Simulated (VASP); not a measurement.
MoW: equation of state with PBE

MoW:

```xyz
2
Lattice="1.5793 -2.2343 0.0000 1.5793 2.2343 0.0000 0.0000 0.0000 4.4866" Properties=species:S:1:pos:R:3 pbc="T T T"
W     1.5793    0.0000    2.2433
Mo    0.0000    0.0000    0.0000
```

The cell comes from a database or a generator and needn't be the stable form of this composition.

```
Program             : VASP 6.6.1
Task                : equation of state
Functional          : PBE
Potentials or basis : VASP PAW PBE potentials, release 64 (W_sv, Mo_sv)
Cutoff              : 520 eV
k mesh              : 10 × 10 × 6
Occupations         : fermi-dirac, width 0.05 eV
Spin                : no spin polarisation
```

| Item | Value |
| --- | --- |
| Equilibrium volume | 16.01 Å³/atom |
| Bulk modulus at fixed shape and positions | 281 GPa |
| Pressure derivative of the bulk modulus | 4.2 |

Energy against volume, from the lowest point:
```csv
volume (Å³/atom),energy (meV/atom)
14.881,78.25
15.198,38.57
15.515,13.20
15.831,0.77
16.148,0.00
16.465,9.74
16.781,28.96
```

All runs of the series together: 7.9 min on 1 thread of Intel(R) Xeon(R) Platinum 8375C CPU @ 2.90GHz (Ice Lake) (shared host).

Caveat: the cell was scaled at fixed shape and fractional positions, which overstates the stiffness of a crystal with free parameters, most of all of layers and chains. The run has no spin-orbit coupling, so splittings on W are missing.
